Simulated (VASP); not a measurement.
# TaSeS (P3m1) in VASP: further runs

TaSeS is run at these levels: PBEsol; tasks: single point, relaxation of cell and atoms.

All numbers are computed with VASP 6.6.1; they aren't measurements. Logs are shortened: lines on timing, memory, paths and dates and some standing lists are left out, and cuts for length are marked.

## Step 1: The cell of the first run

The structure is trigonal, space group P3m1 (No. 156). Conventional cell: a = 3.375 Å, b = 3.375 Å, c = 6.097 Å, α = 90.00°, β = 90.00°, γ = 120.00°. Ta (site symmetry 3m) has 3 S at 2.46 Å and 3 Se at 2.58 Å within 3.2 Å. Within 3.5 Å of Se (site symmetry 3m) lie 3 Ta at 2.58 Å and 6 Se at 3.38 Å and 3 S at 3.49 Å. Within 3.2 Å of S (site symmetry 3m) lie 3 Ta at 2.46 Å.

## Step 2: Single point, PBEsol

Contents of INCAR:

```
SYSTEM = TaSeS
PREC = Accurate ; ENCUT = 520
EDIFF = 1E-7 ; ISMEAR = 0
SIGMA = 0.1 ; LREAL = .False.
LASPH = .True. ; NELM = 100
ALGO = Normal ; ISIF = 2
LWAVE = .False. ; LCHARG = .True.
GGA = PS ; LELF = .True.
LVHAR = .True. ; NBANDS = 18
```

Contents of KPOINTS:

```
Automatic mesh
0
Gamma
  15 15 8
  0 0 0
```

Contents of POSCAR:

```
TaSeS
1.0
    3.3750258266      0.0000000000      0.0000000000
   -1.6875129133      2.9228581042      0.0000000000
    0.0000000000      0.0000000000      6.0974019640
Ta Se S
1 1 1
Direct
    0.0000000000      0.0000000000      0.0106670890
    0.6666666667      0.3333333333      0.7324976624
    0.3333333333      0.6666666667      0.2568352486
```

Potentials or basis: VASP PAW PBE potentials, release 64 (Ta_pv, Se, S).

Launch:

```bash
> cat potpaw_PBE.64/Ta_pv/POTCAR potpaw_PBE.64/Se/POTCAR potpaw_PBE.64/S/POTCAR > POTCAR
> mpirun -np 1 vasp_std > vasp.out
```

OUTCAR:

```text
SYSTEM = TaSeS
   PREC = Accurate
   ENCUT = 520
   EDIFF = 1E-7
   ISMEAR = 0
   LREAL = .False.
   LASPH = .True.
   NELM = 100
   ISIF = 2
   GGA = PS

 ion  position               nearest neighbor table
   1  0.000  0.000  0.011-   3 2.46   3 2.46   3 2.46   2 2.58   2 2.58   2 2.58
   2  0.667  0.333  0.732-   1 2.58   1 2.58   1 2.58
   3  0.333  0.667  0.257-   1 2.46   1 2.46   1 2.46

  LATTYP: Found a hexagonal cell.
 ALAT       =     3.3750258266
 C/A-ratio  =     1.8066237941

  Lattice vectors:

 A1 = (   3.3750258266,   0.0000000000,   0.0000000000)
 A2 = (  -1.6875129133,   2.9228581042,   0.0000000000)
 A3 = (   0.0000000000,   0.0000000000,   6.0974019640)

Analysis of symmetry for initial positions (statically):
=====================================================================
 Subroutine PRICEL returns:
 Original cell was already a primitive cell.

 Routine SETGRP: Setting up the symmetry group for a
 hexagonal supercell.

 Subroutine GETGRP returns: Found  6 space group operations
 (whereof  6 operations were pure point group operations)
 out of a pool of 24 trial point group operations.

The static configuration has the point symmetry C_3v.

Analysis of symmetry for dynamics (positions and initial velocities):
=====================================================================
 Subroutine PRICEL returns:
 Original cell was already a primitive cell.

 Routine SETGRP: Setting up the symmetry group for a
 hexagonal supercell.

 Subroutine GETGRP returns: Found  6 space group operations
 (whereof  6 operations were pure point group operations)
 out of a pool of 24 trial point group operations.

The dynamic configuration has the point symmetry C_3v.

 Subroutine INISYM returns: Found  6 space group operations
 (whereof  6 operations are pure point group operations),
 and found     1 'primitive' translations

----------------------------------------------------------------------------------------

                                     Primitive cell

  volume of cell :      60.1492

  direct lattice vectors                    reciprocal lattice vectors
     3.375025827  0.000000000  0.000000000     0.296294029  0.171065437  0.000000000
    -1.687512913  2.922858104  0.000000000     0.000000000  0.342130875  0.000000000
     0.000000000  0.000000000  6.097401964     0.000000000  0.000000000  0.164004277

  length of vectors
     3.375025827  3.375025827  6.097401964     0.342130875  0.342130875  0.164004277

  position of ions in fractional coordinates (direct lattice)
     0.000000000  0.000000000  0.010667089
     0.666666667  0.333333333  0.732497662
     0.333333333  0.666666667  0.256835249

  ion indices of the primitive-cell ions
   primitive index   ion index
                 1           1
                 2           2
                 3           3

----------------------------------------------------------------------------------------

 KPOINTS: Automatic mesh

Automatic generation of k-mesh.
 Grid dimensions read from file:
 generate k-points for:   15   15    8

 Generating k-lattice:

  Cartesian coordinates                     Fractional coordinates (reciprocal lattice)
     0.019752935  0.011404362  0.000000000     0.066666667 -0.000000000  0.000000000
     0.000000000  0.022808725  0.000000000     0.000000000  0.066666667  0.000000000
     0.000000000  0.000000000  0.020500535     0.000000000  0.000000000  0.125000000

  Length of vectors
     0.022808725  0.022808725  0.020500535

  Shift w.r.t. Gamma in fractional coordinates (k-lattice)
     0.000000000  0.000000000  0.000000000

 Subroutine IBZKPT returns following result:
 ===========================================

 Found    192 irreducible k-points:

 Following reciprocal coordinates:
            Coordinates               Weight
  0.000000  0.000000  0.000000      1.000000
  0.066667  0.000000  0.000000      6.000000
  0.133333  0.000000  0.000000      6.000000
  0.200000  0.000000  0.000000      6.000000
  0.266667  0.000000  0.000000      6.000000
  0.333333  0.000000  0.000000      6.000000
[... 16 lines left out ...]
  0.333333  0.200000  0.000000     12.000000
  0.400000  0.200000  0.000000      6.000000
 [... further k-points ...]
   k-points           NKPTS =    192   k-points in BZ     NKDIM =    192   number of bands    NBANDS=     18
   number of dos      NEDOS =    301   number of ions     NIONS =      3
   total plane-waves  NPLWV =  37632
   dimension x,y,z NGX =    28 NGY =   28 NGZ =   48
   dimension x,y,z NGXF=    56 NGYF=   56 NGZF=   96
   ions per type =               1   1   1
   NGX,Y,Z   is equivalent  to a cutoff of  13.79, 13.79, 13.09 a.u.
   NGXF,Y,Z  is equivalent  to a cutoff of  27.58, 27.58, 26.17 a.u.
 SYSTEM =  TaSeS
   PREC   = accura    normal or accurate (medium, high low for compatibility)
   ISTART =      0    job   : 0-new  1-cont  2-samecut
   ICHARG =      2    charge: 1-file 2-atom 10-const
   ISPIN  =      1    spin polarized calculation?
   LNONCOLLINEAR =      F non collinear calculations
   LSORBIT =      F    spin-orbit coupling
   LASPH  =      T    aspherical Exc in radial PAW
   ENCUT  =  520.0 eV  38.22 Ry    6.18 a.u.   6.28  6.28 11.34*2*pi/ulx,y,z
   NELM   =    100;   NELMIN=  2; NELMDL= -5     # of ELM steps
   EDIFF  = 0.1E-06   stopping-criterion for ELM
   LREAL  =      F    real-space projection
   EDIFFG = 0.1E-05   stopping-criterion for IOM
   NSW    =      0    number of steps for IOM
   IBRION =     -1    ionic relax: 0-MD 1-quasi-New 2-CG
   NFREE  =      0    steps in history (QN), initial steepest desc. (CG)
   ISIF   =      2    stress and relaxation
   ISYM   =      2    0-nonsym 1-usesym 2-fastsym
   POTIM  = 0.5000    time-step for ionic-motion
   TEBEG  =    0.0;   TEEND  =   0.0 temperature during run
   PSTRESS=    0.0 pullay stress
   NELECT =      23.0000    total number of electrons
   NUPDOWN=      -1.0000    fix difference up-down
   EMIN   =  10.00;   EMAX   =-10.00  energy-range for DOS
   EFERMI =   0.00;   METHOD = LEGACY
   ISMEAR =     0;   SIGMA  =   0.10  broadening in eV -4-tet -1-fermi 0-gaus
   EFERMI_NEDOS =   21; number of points for ismear=-14 and -15
   IALGO  =     38    algorithm
   IMIX   =      4    mixing-type and parameters
     AMIX     =   0.40;   BMIX     =  1.00
     AMIX_MAG =   1.60;   BMIX_MAG =  1.00
  volume/ion in A,a.u.               =      20.05       135.30
  Fermi-wavevector in a.u.,A,eV,Ry     =   1.188249  2.245466 19.210560  1.411936
  Thomas-Fermi vector in A             =   2.324383
   LORBIT       =      0    0 simple, 1 ext, 2 COOP (PROOUT), +10 PAW based schemes
   GGA     = PS    functional components
   LHFCALC =     F    Hartree Fock is set to
   AEXX    =    0.0000 exact exchange contribution
   IVDW    =     0    specifies the selected vdW correction
   LEPSILON=     F    determine dielectric tensor
   LRPA    =     F    only Hartree local field effects (RPA)
 non-spin polarized calculation
 Gauss-broadening in eV      SIGMA  =   0.10
  energy-cutoff  :      520.00
  volume of cell :       60.15
 maximum number of plane-waves:      1640
 NGX is ok and might be reduce to    28
   NGX = 13   NGY = 13   NGZ = 23

 number of electron      23.0000001 magnetization

 Free energy of the ion-electron system (eV)
  ---------------------------------------------------
  ext. energy  EPLUGINS =         0.00000000
  ---------------------------------------------------
  free energy    TOTEN  =       -23.62609289 eV

  energy without entropy =      -23.61886840  energy(sigma->0) =      -23.62248065

 E-fermi :   5.2395     XC(G=0): -10.7166

 val. band max:        5.2347749658   @ k =   0.2000   0.1333   0.0000
 cond. band min:       5.2497025593   @ k =   0.1333   0.0000   0.1250
 fundamental gap:      0.0149275935
 Fermi energy:         5.2394845540

 k-point     1 :       0.0000    0.0000    0.0000
  band No.  band energies     occupation
      1     -29.9064      2.00000
      2     -29.8844      2.00000
      3     -29.8844      2.00000
      4      -9.7789      2.00000
      5      -7.9901      2.00000
      6      -1.7485      2.00000
[... 10 lines left out ...]
     17      10.0751      0.00000
     18      10.6773      0.00000

 k-point     2 :       0.0667    0.0000    0.0000
  band No.  band energies     occupation
      1     -29.9041      2.00000
      2     -29.8962      2.00000
      3     -29.8871      2.00000
      4      -9.7127      2.00000
      5      -7.9799      2.00000
      6      -1.6627      2.00000
[... 10 lines left out ...]
     17      10.4126      0.00000
     18      11.1402      0.00000

 k-point     3 :       0.1333    0.0000    0.0000
  band No.  band energies     occupation
      1     -29.9295      2.00000
      2     -29.8975      2.00000
      3     -29.8947      2.00000
      4      -9.5200      2.00000
      5      -7.9508      2.00000
      6      -1.4125      2.00000
[... 10 lines left out ...]
     17      11.1822      0.00000
     18      12.0138      0.00000

 k-point     4 :       0.2000    0.0000    0.0000
  band No.  band energies     occupation
      1     -29.9781      2.00000
      2     -29.9060      2.00000
      3     -29.8879      2.00000
      4      -9.2190      2.00000
      5      -7.9065      2.00000
      6      -1.0246      2.00000
[... 10 lines left out ...]
     17      11.9258      0.00000
     18      12.4936      0.00000

 k-point     5 :       0.2667    0.0000    0.0000
  band No.  band energies     occupation
      1     -30.0333      2.00000
      2     -29.9188      2.00000
      3     -29.8768      2.00000
      4      -8.8433      2.00000
      5      -7.8505      2.00000
      6      -0.5758      2.00000
[... 10 lines left out ...]
     17      11.8683      0.00000
     18      12.3916      0.00000

 k-point     6 :       0.3333    0.0000    0.0000
  band No.  band energies     occupation
      1     -30.0855      2.00000
      2     -29.9311      2.00000
      3     -29.8662      2.00000
      4      -8.4521      2.00000
      5      -7.7795      2.00000
      6      -0.4869      2.00000
[... 10 lines left out ...]
     17      11.2521      0.00000
     18      11.9458      0.00000

 k-point     7 :       0.4000    0.0000    0.0000
  band No.  band energies     occupation
      1     -30.1259      2.00000
      2     -29.9407      2.00000
      3     -29.8579      2.00000
      4      -8.1469      2.00000
      5      -7.6740      2.00000
      6      -1.0763      2.00000
[... 10 lines left out ...]
     17      11.0829      0.00000
     18      11.7348      0.00000

 k-point     8 :       0.4667    0.0000    0.0000
  band No.  band energies     occupation
      1     -30.1479      2.00000
      2     -29.9459      2.00000
      3     -29.8533      2.00000
      4      -8.0121      2.00000
      5      -7.5570      2.00000
      6      -1.4792      2.00000
[... 10 lines left out ...]
     17      10.6813      0.00000
     18      12.0386      0.00000
[... 229 lines left out ...]
     17      11.6441      0.00000
     18      12.1819      0.00000

 k-point    20 :       0.4000    0.1333    0.0000
  band No.  band energies     occupation
      1     -30.1338      2.00000
      2     -29.9738      2.00000
      3     -29.8512      2.00000
      4      -7.8995      2.00000
      5      -7.5590      2.00000
      6      -1.2514      2.00000
[... 10 lines left out ...]
     17      11.6357      0.00000
     18      11.9382      0.00000

 k-point    21 :       0.2000    0.2000    0.0000
  band No.  band energies     occupation
      1     -30.0738      2.00000
      2     -29.9590      2.00000
      3     -29.8636      2.00000
      4      -8.3365      2.00000
      5      -7.7798      2.00000
      6       0.0423      2.00000
[... 10 lines left out ...]
     17      11.7210      0.00000
     18      12.9613      0.00000

 k-point    22 :       0.2667    0.2000    0.0000
  band No.  band energies     occupation
      1     -30.0983      2.00000
      2     -29.9820      2.00000
      3     -29.8559      2.00000
      4      -8.0060      2.00000
      5      -7.7193      2.00000
      6      -0.4599      2.00000
[... 10 lines left out ...]
     17      11.1326      0.00000
     18      12.8688      0.00000

 k-point    23 :       0.3333    0.2000    0.0000
  band No.  band energies     occupation
      1     -30.1136      2.00000
      2     -29.9988      2.00000
      3     -29.8506      2.00000
      4      -7.8136      2.00000
      5      -7.6172      2.00000
      6      -0.8717      2.00000
[... 10 lines left out ...]
     17      10.9610      0.00000
     18      12.7928      0.00000

 k-point    24 :       0.4000    0.2000    0.0000
  band No.  band energies     occupation
      1     -30.1187      2.00000
      2     -30.0049      2.00000
      3     -29.8487      2.00000
      4      -7.7738      2.00000
      5      -7.5457      2.00000
      6      -1.0281      2.00000
[... 10 lines left out ...]
     17      10.9301      0.00000
     18      12.7742      0.00000

 [... further k-points ...]

------------------------ aborting loop because EDIFF is reached ----------------------------------------

  FORCE on cell =-STRESS in cart. coord.  units (eV):
  Direction    XX          YY          ZZ          XY          YZ          ZX
  --------------------------------------------------------------------------------------
  -------------------------------------------------------------------------------------
  Total        0.0672138      0.0672138      0.1004337      0.0000000      0.0000000      0.0000000
  in kB        1.7903551      1.7903551      2.6752255      0.0000000      0.0000000      0.0000000
  external PRESSURE =       2.0853119 kB  Pullay stress =       0.0000000 kB

 VOLUME and BASIS-vectors are now :
 -----------------------------------------------------------------------------
  energy-cutoff  :      520.00
  volume of cell :       60.15
      direct lattice vectors                 reciprocal lattice vectors
     3.375025827  0.000000000  0.000000000     0.296294029  0.171065437  0.000000000
    -1.687512913  2.922858104  0.000000000     0.000000000  0.342130875  0.000000000
     0.000000000  0.000000000  6.097401964     0.000000000  0.000000000  0.164004277

 POSITION                                       TOTAL-FORCE (eV/Angst)
 -----------------------------------------------------------------------------------
      0.00000      0.00000      0.06504         0.000000     -0.000000      0.021828
      1.68751      0.97429      4.46633         0.000000     -0.000000     -0.041723
     -0.00000      1.94857      1.56603        -0.000000      0.000000      0.019896
 -----------------------------------------------------------------------------------
    total drift:                               -0.000000     -0.000000     -0.000196

  FREE ENERGIE OF THE ION-ELECTRON SYSTEM (eV)
  ---------------------------------------------------
  free  energy   TOTEN  =       -23.6260928944 eV

  energy  without entropy=      -23.6188683961  energy(sigma->0) =      -23.62248065
```

It took 86 s on 1 thread of Intel Xeon 6975P-C (Granite Rapids), shared host; peak memory 0.36 GiB.

Results:

- Free energy: -23.6261 eV
- Pressure: 0.2 GPa
- Largest force: 0.042 eV/Å
- Band gap on the k mesh: zero (an odd number of electrons rules out a gap without spin polarisation)

Forces on the atoms (eV/Å):
```
Ta   0.000  0.000  0.022
Se   0.000  0.000 -0.042
S    0.000  0.000  0.020
```

Stress tensor (GPa, compression positive):
```
0.18 0.00 0.00
0.00 0.18 0.00
0.00 0.00 0.27
```

Levels at points of the mesh, in eV from the Fermi level:
```csv
k point,band 9,band 10,band 11,band 12,band 13,band 14,band 15,band 16
"(0.00, 0.00, 0.00)",-1.24,-0.11,-0.10,-0.10,0.22,0.22,3.85,3.85
"(0.00, 0.00, 0.50)",-3.51,-0.28,-0.28,0.19,0.19,0.91,4.30,4.30
```

Caveat: the PAW data sets were made with another functional, which shifts forces and pressure a little; spin-orbit coupling is left out, which moves the levels of the heavy elements; this functional lacks dispersion, which binds layers or chains, so the pressure and a relaxed spacing across them are unreliable; an odd number of electrons without spin polarisation forces a metal; a magnetic or distorted state may lie lower.

[end of part 1 of 2]
